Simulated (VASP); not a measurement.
# Band gap of CuBiSeO: cutoff, mesh and cell

How far does the LDA gap of CuBiSeO depend on cutoff, mesh and cell? The starting structure is a cell with measured lattice constants from the literature and the atomic positions of a computed structure of the Materials Project. Cell and atoms stay as given unless a step says otherwise.

Program: VASP 6.6.1. Level of theory: Kohn-Sham DFT with plane waves and PAW; LDA. Results are calculated unless marked as measured.

## 1. The structure

The structure is tetragonal, space group P4/nmm (No. 129). The conventional cell has a = 3.922 Å, b = 3.922 Å, c = 8.913 Å, α = 90.00°, β = 90.00°, γ = 90.00°. Nearest to Bi lie 4 O at 2.32 Å and 4 Se at 3.24 Å. Nearest to Se lie 4 Cu at 2.49 Å and 4 Bi at 3.24 Å. Nearest to Cu lie 4 Se at 2.49 Å and 4 Cu at 2.77 Å. Nearest to O lie 4 Bi at 2.32 Å. Farther neighbours and most contacts between anions are not listed.

## 2. Reference bands

File INCAR:

```
SYSTEM = CuBiSeO
PREC = Accurate
ENCUT = 460
EDIFF = 1E-06
NELM = 100
ISMEAR = 0
SIGMA = 0.03
LREAL = .FALSE.
ALGO = Normal
GGA = CA
NBANDS = 59
LORBIT = 11
LWAVE = .FALSE.
LCHARG = .FALSE.
KPAR = 4
```

File POSCAR:

```
CuBiSeO
1.0
    3.9221000000      0.0000000000      0.0000000000
    0.0000000000      3.9221000000      0.0000000000
    0.0000000000      0.0000000000      8.9133000000
Bi Se Cu O
2 2 2 2
Direct
    0.5000000000      0.0000000000      0.1398210000
    0.0000000000      0.5000000000      0.8601790000
    0.0000000000      0.5000000000      0.3271760000
    0.5000000000      0.0000000000      0.6728240000
    0.5000000000      0.5000000000      0.5000000000
    0.0000000000      0.0000000000      0.5000000000
    0.0000000000      0.0000000000      0.0000000000
    0.5000000000      0.5000000000      0.0000000000
```

File KPOINTS:

```
Automatic mesh
0
Gamma
6 6 4
0 0 0
```

File KPOINTS_OPT:

```
Line mode
8
Line-mode
Reciprocal
  0.00000000   0.00000000   0.00000000 GAMMA
  0.00000000   0.50000000   0.00000000 X

  0.00000000   0.50000000   0.00000000 X
  0.50000000   0.50000000   0.00000000 M

  0.50000000   0.50000000   0.00000000 M
  0.00000000   0.00000000   0.00000000 GAMMA

  0.00000000   0.00000000   0.00000000 GAMMA
  0.00000000   0.00000000   0.50000000 Z

  0.00000000   0.00000000   0.50000000 Z
  0.00000000   0.50000000   0.50000000 R

  0.00000000   0.50000000   0.50000000 R
  0.50000000   0.50000000   0.50000000 A

  0.50000000   0.50000000   0.50000000 A
  0.00000000   0.00000000   0.50000000 Z

  0.00000000   0.50000000   0.00000000 X
  0.00000000   0.50000000   0.50000000 R

  0.50000000   0.50000000   0.00000000 M
  0.50000000   0.50000000   0.50000000 A
```

Potentials, in the order of the species: Bi_d, Se, Cu and O (LDA family, release 64).

On the command line:

```console
> mpirun -np 4 vasp_std
```

Output:

```text
[banner, memory and clock lines left out]
running    4 mpi-ranks, on    1 nodes
 distrk:  each k-point on    1 cores,    4 groups
 distr:  one band on    1 cores,    1 groups

 POSCAR found type information on POSCAR BiSeCuO
 POSCAR found :  4 types and       8 ions
 LDA part: xc-table for (Slater(with rela. corr.)+CA(PZ))
 , standard interpolation
 POSCAR, INCAR and KPOINTS ok, starting setup
 FFT: planning ... GRIDC
 FFT: planning ... GRID_SOFT
 FFT: planning ... GRID
 WAVECAR not read
 entering main loop
       N       E                     dE             d eps       ncg     rms          rms(c)
DAV:   1     0.846717474249E+03    0.84672E+03   -0.30813E+04  3597   0.153E+03
DAV:   2     0.103539950760E+03   -0.74318E+03   -0.69118E+03  3572   0.436E+02
DAV:   3    -0.393216031793E+02   -0.14286E+03   -0.13443E+03  4031   0.188E+02
DAV:   4    -0.487697318967E+02   -0.94481E+01   -0.93030E+01  4573   0.528E+01
DAV:   5    -0.491547338880E+02   -0.38500E+00   -0.38481E+00  5584   0.114E+01    0.156E+01
DAV:   6    -0.459591562580E+02    0.31956E+01   -0.27983E+01  5416   0.759E+01    0.101E+01
DAV:   7    -0.438012362770E+02    0.21579E+01   -0.90192E+00  4736   0.568E+01    0.359E+00
DAV:   8    -0.438253496874E+02   -0.24113E-01   -0.15208E+00  4928   0.494E+00    0.175E+00
DAV:   9    -0.437968638526E+02    0.28486E-01   -0.80877E-02  5469   0.289E+00    0.634E-01
DAV:  10    -0.437926194118E+02    0.42444E-02   -0.50682E-02  4776   0.338E+00    0.298E-01
DAV:  11    -0.437913924918E+02    0.12269E-02   -0.70297E-03  5501   0.139E+00    0.819E-02
DAV:  12    -0.437915381991E+02   -0.14571E-03   -0.13506E-03  5512   0.437E-01    0.582E-02
DAV:  13    -0.437914623080E+02    0.75891E-04   -0.34382E-04  5261   0.280E-01    0.968E-03
DAV:  14    -0.437914655713E+02   -0.32633E-05   -0.42918E-05  5072   0.444E-02    0.629E-03
DAV:  15    -0.437914656026E+02   -0.31308E-07   -0.39098E-06  4026   0.149E-02
   1 F= -.43791466E+02 E0= -.43791465E+02  d E =-.199820E-05
 Start KPOINTS_OPT (optional k-point list driver)
k-point batch [1-30\72]
       N       E                     dE             ncg
DAV:   1     0.190031351962E+05   -0.18047E+05     3607
DAV:   2    -0.283343971012E+04   -0.21837E+05     3548
DAV:   3    -0.709525877298E+04   -0.42618E+04     4017
DAV:   4    -0.737933927055E+04   -0.28408E+03     4578
DAV:   5    -0.739054118198E+04   -0.11202E+02     5480
DAV:   6    -0.739082051153E+04   -0.27933E+00     5378
DAV:   7    -0.739082953384E+04   -0.90223E-02     5504
DAV:   8    -0.739082993262E+04   -0.39878E-03     5581
DAV:   9    -0.739082994806E+04   -0.15437E-04     4504
DAV:  10    -0.739082994883E+04   -0.77402E-06     2733
[...]
k-point batch [61-72\72]
       N       E                     dE             ncg
DAV:   1     0.405378766751E+05   -0.20655E+05     1440
DAV:   2     0.317700013967E+05   -0.87679E+04     1448
DAV:   3     0.301092838032E+05   -0.16607E+04     1666
DAV:   4     0.300080535798E+05   -0.10123E+03     1848
DAV:   5     0.300039082559E+05   -0.41453E+01     2208
DAV:   6     0.300037962357E+05   -0.11202E+00     2165
DAV:   7     0.300037929442E+05   -0.32915E-02     2216
DAV:   8     0.300037928057E+05   -0.13850E-03     2269
DAV:   9     0.300037928006E+05   -0.50372E-05     1704
DAV:  10     0.300037928003E+05   -0.30385E-06     1168
```

The job ended after 3.5 min (4 MPI ranks of AMD EPYC 7R43, shared host; peak memory 1.5 GiB; 14 min of CPU time).

Lines that name or quote the potential files are left out of all logs, and their timing lines are given in words.

OUTCAR, selected parts (step 2):

```text
ion  position               nearest neighbor table
   1  0.500  0.000  0.140-   7 2.32   8 2.32   8 2.32   7 2.32   3 3.24   3 3.24   3 3.24   3 3.24
                             2 3.73   2 3.73   2 3.73   2 3.73
   2  0.000  0.500  0.860-   7 2.32   8 2.32   7 2.32   8 2.32   4 3.24   4 3.24   4 3.24   4 3.24
                             1 3.73   1 3.73   1 3.73   1 3.73
   3  0.000  0.500  0.327-   5 2.49   6 2.49   6 2.49   5 2.49   1 3.24   1 3.24   1 3.24   1 3.24

  LATTYP: Found a simple tetragonal cell.
 ALAT       =     3.9221000000
 C/A-ratio  =     2.2725835649

 Subroutine GETGRP returns: Found 16 space group operations
 (whereof  8 operations were pure point group operations)

The static configuration has the point symmetry D_2d.
 The point group associated with its full space group is D_4h.

 Found     30 irreducible k-points:

   k-points           NKPTS =     30   k-points in BZ     NKDIM =     30   number of bands    NBANDS=     59

   dimension x,y,z NGX =    28 NGY =   28 NGZ =   64
   dimension x,y,z NGXF=    56 NGYF=   56 NGZF=  128

   ENCUT  =  460.0 eV  33.81 Ry    5.81 a.u.   6.86  6.86 15.59*2*pi/ulx,y,z

   NELECT =      76.0000    total number of electrons

 k-points in reciprocal lattice and weights: Automatic mesh
   0.00000000  0.00000000  0.00000000       0.007
   0.16666667  0.00000000  0.00000000       0.028
   0.33333333  0.00000000  0.00000000       0.028
   0.50000000  0.00000000  0.00000000       0.014
   0.16666667  0.16666667  0.00000000       0.028
   0.33333333  0.16666667  0.00000000       0.056
   0.50000000  0.16666667  0.00000000       0.028
   0.33333333  0.33333333  0.00000000       0.028
   0.50000000  0.33333333  0.00000000       0.028
[...]
0.50000000  0.33333333  0.50000000       0.028
   0.50000000  0.50000000  0.50000000       0.007

 average (electrostatic) potential at core
       1-104.7432       2-104.7432       3 -57.3849       4 -57.3849       5 -64.2806
       6 -64.2806       7 -69.9679       8 -69.9679

 E-fermi :   7.0972

 k-point     1 :       0.0000    0.0000    0.0000
  band No.  band energies     occupation
    ...
     34       5.5601      2.00000
     35       5.7323      2.00000
     36       6.2175      2.00000
     37       6.6121      2.00000
     38       6.6121      2.00000
     39       7.3050      0.00000
     40       7.9060      0.00000
     41      10.2056      0.00000
     42      10.2056      0.00000
     43      10.4410      0.00000
    ...

 k-point     2 :       0.1667    0.0000    0.0000
  band No.  band energies     occupation
    ...
     34       5.3625      2.00000
     35       5.9535      2.00000
     36       6.3715      2.00000
     37       6.5774      2.00000
     38       6.7092      2.00000
     39       8.1806      0.00000
     40       8.4760      0.00000
     41       9.0956      0.00000
     42      10.0591      0.00000
     43      10.1077      0.00000
    ...

 k-point     3 :       0.3333    0.0000    0.0000
  band No.  band energies     occupation
    ...
     34       5.0602      2.00000
     35       6.3268      2.00000
     36       6.3454      2.00000
     37       6.5709      2.00000
     38       6.8756      2.00000
     39       8.3900      0.00000
     40       9.2404      0.00000
     41       9.6746      0.00000
     42       9.7424      0.00000
     43       9.7981      0.00000
    ...

  Total       -3.9359724     -3.9359724     -3.1245547      0.0000000     -0.0000000      0.0000000
  in kB      -45.9924743    -45.9924743    -36.5109278      0.0000000     -0.0000000      0.0000000
  external PRESSURE =     -42.8319588 kB  Pullay stress =       0.0000000 kB

  energy-cutoff  :      460.00
  volume of cell :      137.11
      direct lattice vectors                 reciprocal lattice vectors
     3.922100000  0.000000000  0.000000000     0.254965452  0.000000000  0.000000000
     0.000000000  3.922100000  0.000000000     0.000000000  0.254965452  0.000000000
     0.000000000  0.000000000  8.913300000     0.000000000  0.000000000  0.112191893

 POSITION                                       TOTAL-FORCE (eV/Angst)
 -----------------------------------------------------------------------------------
      1.96105      0.00000      1.24627         0.000000     -0.000000      0.008595
      0.00000      1.96105      7.66703        -0.000000      0.000000     -0.008595
      0.00000      1.96105      2.91622        -0.000000      0.000000      0.195539
      1.96105      0.00000      5.99708        -0.000000     -0.000000     -0.195539
      1.96105      1.96105      4.45665        -0.000000     -0.000000      0.000000
      0.00000      0.00000      4.45665        -0.000000     -0.000000      0.000000
      0.00000      0.00000      0.00000        -0.000000     -0.000000      0.000000
      1.96105      1.96105      0.00000         0.000000     -0.000000      0.000000
 -----------------------------------------------------------------------------------
    total drift:                                0.000000      0.000000      0.000000

  FREE ENERGIE OF THE ION-ELECTRON SYSTEM (eV)
  ---------------------------------------------------
  free  energy   TOTEN  =       -43.7914656026 eV

  energy  without entropy=      -43.7914636044  energy(sigma->0) =      -43.79146460

 total charge
# of ion       s       p       d       tot
------------------------------------------
    1        1.635   0.907  10.010  12.552
    2        1.635   0.907  10.010  12.552
    3        1.449   2.356   0.051   3.856
    4        1.449   2.356   0.051   3.856
    5        0.355   0.327   9.282   9.964
    6        0.355   0.327   9.282   9.964
    7        1.577   3.385   0.000   4.962
    8        1.577   3.385   0.000   4.962
--------------------------------------------------
tot         10.032  13.951  38.687  62.670

[... 3 further parts left out ...]
```

Spin-orbit coupling is off here; with elements this heavy it can split and shift levels by tenths of an eV, and by up to about 1 eV where a band edge is a 6p state. At this level the cell is under a tension of 4.3 GPa, so at these settings it is away from equilibrium.

The reference gap is 0.140 eV.

## 3. Bands with cell and atoms relaxed by LDA

Against step 2 the input has another starting structure. The cell comes from a relaxation at this level, not shown (131.50 Å³).

INCAR is that of step 2.

File POSCAR:

```
CuBiSeO
1.0
    3.8636363029      0.0000000000      0.0000000000
    0.0000000000      3.8636363029      0.0000000000
    0.0000000000      0.0000000000      8.8094615827
Bi Se Cu O
2 2 2 2
Direct
    0.5000000000      0.0000000000      0.1428661653
    0.0000000000      0.5000000000      0.8571338347
    0.0000000000      0.5000000000      0.3273668232
    0.5000000000      0.0000000000      0.6726331768
    0.5000000000      0.5000000000      0.5000000000
    0.0000000000      0.0000000000      0.5000000000
    0.0000000000      0.0000000000      0.0000000000
    0.5000000000      0.5000000000      0.0000000000
```

KPOINTS is that of step 2.

KPOINTS_OPT is that of step 2.

On the command line:

```console
> mpirun -np 4 vasp_std
```

Output:

```text
[... set-up lines as in an earlier step ...]
 entering main loop
       N       E                     dE             d eps       ncg     rms          rms(c)
DAV:   1     0.851945095802E+03    0.85195E+03   -0.30643E+04  3612   0.155E+03
DAV:   2     0.104703882690E+03   -0.74724E+03   -0.69329E+03  3564   0.441E+02
DAV:   3    -0.395127041130E+02   -0.14422E+03   -0.13568E+03  4014   0.189E+02
DAV:   4    -0.489279582981E+02   -0.94153E+01   -0.92665E+01  4666   0.531E+01
[...]
DAV:  13    -0.438620604417E+02    0.57493E-04   -0.29089E-04  5272   0.268E-01    0.980E-03
DAV:  14    -0.438620632122E+02   -0.27705E-05   -0.36944E-05  5128   0.467E-02    0.541E-03
DAV:  15    -0.438620633349E+02   -0.12268E-06   -0.38337E-06  3976   0.166E-02
   1 F= -.43862063E+02 E0= -.43862063E+02  d E =-.503931E-11
 Start KPOINTS_OPT (optional k-point list driver)
k-point batch [1-30\72]
       N       E                     dE             ncg
DAV:   1     0.201547560009E+05   -0.17370E+05     3572
DAV:   2    -0.179977515732E+04   -0.21955E+05     3548
DAV:   3    -0.609494449547E+04   -0.42952E+04     3933
DAV:   4    -0.637974390303E+04   -0.28480E+03     4575
[...]
DAV:   8    -0.639139144699E+04   -0.51828E-03     5744
DAV:   9    -0.639139146282E+04   -0.15833E-04     4584
DAV:  10    -0.639139146363E+04   -0.80982E-06     2768
[...]
k-point batch [61-72\72]
       N       E                     dE             ncg
DAV:   1     0.413885815487E+05   -0.20393E+05     1440
DAV:   2     0.326189189781E+05   -0.87697E+04     1416
DAV:   3     0.309597245655E+05   -0.16592E+04     1626
DAV:   4     0.308584329001E+05   -0.10129E+03     1813
[...]
DAV:   8     0.308541319651E+05   -0.21329E-03     2272
DAV:   9     0.308541319583E+05   -0.67534E-05     1872
DAV:  10     0.308541319580E+05   -0.32453E-06     1168
```

Wall time 1.9 min (4 MPI ranks); peak memory 1.5 GiB.

Parts of OUTCAR (step 3):

```text
  Total       -0.2639754     -0.2639754     -0.2691259      0.0000000     -0.0000000     -0.0000000
  in kB       -3.2161200     -3.2161200     -3.2788708      0.0000000     -0.0000000     -0.0000000
  external PRESSURE =      -3.2370369 kB  Pullay stress =       0.0000000 kB

 POSITION                                       TOTAL-FORCE (eV/Angst)
 -----------------------------------------------------------------------------------
      1.93182      0.00000      1.25857         0.000000      0.000000     -0.001474
      0.00000      1.93182      7.55089         0.000000      0.000000      0.001474
      0.00000      1.93182      2.88393         0.000000      0.000000      0.002861
      1.93182      0.00000      5.92554         0.000000      0.000000     -0.002861
      1.93182      1.93182      4.40473        -0.000000      0.000000      0.000000
      0.00000      0.00000      4.40473         0.000000      0.000000      0.000000
      0.00000      0.00000      0.00000        -0.000000      0.000000      0.000000
      1.93182      1.93182      0.00000         0.000000     -0.000000      0.000000
 -----------------------------------------------------------------------------------
    total drift:                                0.000000      0.000000      0.000000

  FREE ENERGIE OF THE ION-ELECTRON SYSTEM (eV)
  ---------------------------------------------------
  free  energy   TOTEN  =       -43.8620633349 eV

  energy  without entropy=      -43.8620633348  energy(sigma->0) =      -43.86206333

[... 1 part as in an earlier step ...]

[... 2 further parts left out ...]
[key lines of the parts left out:]
E-fermi :   7.7086
```

With cell and atoms relaxed by LDA the gap is 0.289 eV, +0.149 eV from the reference.

## 4. Bands with no band path

Against step 2 the input has no band path (also changed: NBANDS).

Edit INCAR of step 3 so:

```diff
@@ -10,3 +10,3 @@
 GGA = CA
-NBANDS = 59
+NBANDS = 47
 LORBIT = 11
```

File POSCAR:

```
CuBiSeO
1.0
    3.9221000000      0.0000000000      0.0000000000
    0.0000000000      3.9221000000      0.0000000000
    0.0000000000      0.0000000000      8.9133000000
Bi Se Cu O
2 2 2 2
Direct
    0.5000000000      0.0000000000      0.1398210000
    0.0000000000      0.5000000000      0.8601790000
    0.0000000000      0.5000000000      0.3271760000
    0.5000000000      0.0000000000      0.6728240000
    0.5000000000      0.5000000000      0.5000000000
    0.0000000000      0.0000000000      0.5000000000
    0.0000000000      0.0000000000      0.0000000000
    0.5000000000      0.5000000000      0.0000000000
```

KPOINTS is that of step 3.

On the command line:

```console
> mpirun -np 4 vasp_std
```

Output:

```text
[... set-up lines as in an earlier step ...]
 entering main loop
       N       E                     dE             d eps       ncg     rms          rms(c)
DAV:   1     0.857951950475E+03    0.85795E+03   -0.32866E+04  2820   0.192E+03
DAV:   2     0.103509079496E+03   -0.75444E+03   -0.72486E+03  2869   0.521E+02
DAV:   3    -0.382357144166E+02   -0.14174E+03   -0.13569E+03  3758   0.229E+02
DAV:   4    -0.488214276741E+02   -0.10586E+02   -0.10438E+02  3932   0.652E+01
[...]
DAV:  13    -0.437914632550E+02    0.40854E-04   -0.32988E-04  4504   0.302E-01    0.912E-03
DAV:  14    -0.437914662799E+02   -0.30249E-05   -0.50117E-05  3976   0.595E-02    0.818E-03
DAV:  15    -0.437914656778E+02    0.60211E-06   -0.47243E-06  3225   0.185E-02
   1 F= -.43791466E+02 E0= -.43791465E+02  d E =-.201386E-05
```

Run time: 41 s. Hardware: 4 MPI ranks; peak memory 1 GiB; 2.6 min of CPU time.

Parts of OUTCAR (step 4):

```text
  Total       -3.9542177     -3.9542177     -3.1392174      0.0000000     -0.0000000      0.0000000
  in kB      -46.2056734    -46.2056734    -36.6822631      0.0000000     -0.0000000      0.0000000
  external PRESSURE =     -43.0312033 kB  Pullay stress =       0.0000000 kB

 POSITION                                       TOTAL-FORCE (eV/Angst)
 -----------------------------------------------------------------------------------
      1.96105      0.00000      1.24627         0.000000      0.000000      0.007960
      0.00000      1.96105      7.66703         0.000000      0.000000     -0.007960
      0.00000      1.96105      2.91622         0.000000     -0.000000      0.195417
      1.96105      0.00000      5.99708        -0.000000      0.000000     -0.195417
      1.96105      1.96105      4.45665         0.000000     -0.000000      0.000000
      0.00000      0.00000      4.45665         0.000000      0.000000      0.000000
      0.00000      0.00000      0.00000        -0.000000      0.000000      0.000000
      1.96105      1.96105      0.00000         0.000000     -0.000000      0.000000
 -----------------------------------------------------------------------------------
    total drift:                                0.000000      0.000000      0.000000

  FREE ENERGIE OF THE ION-ELECTRON SYSTEM (eV)
  ---------------------------------------------------
  free  energy   TOTEN  =       -43.7914656778 eV

  energy  without entropy=      -43.7914636639  energy(sigma->0) =      -43.79146467

[... 1 part as in an earlier step ...]

[... 2 further parts left out ...]
[key lines of the parts left out:]
E-fermi :   7.0972
```

With no band path the gap is 0.140 eV, +0.000 eV from the reference, read on the mesh alone.

[end of part 1 of 2]

[Lines on the potential files, build, host, timing and source positions are cut from VASP's logs without a mark.]

[Logs are printed without paths, hosts, clocks, repeated set-up lines and the standing remarks that a program may print on its own settings, such as how far it seeks lower states.]

[Hosts, paths, dates, database ids (printed as entryN), source tags and the programs' standing remarks are cut or masked in the printed files.]
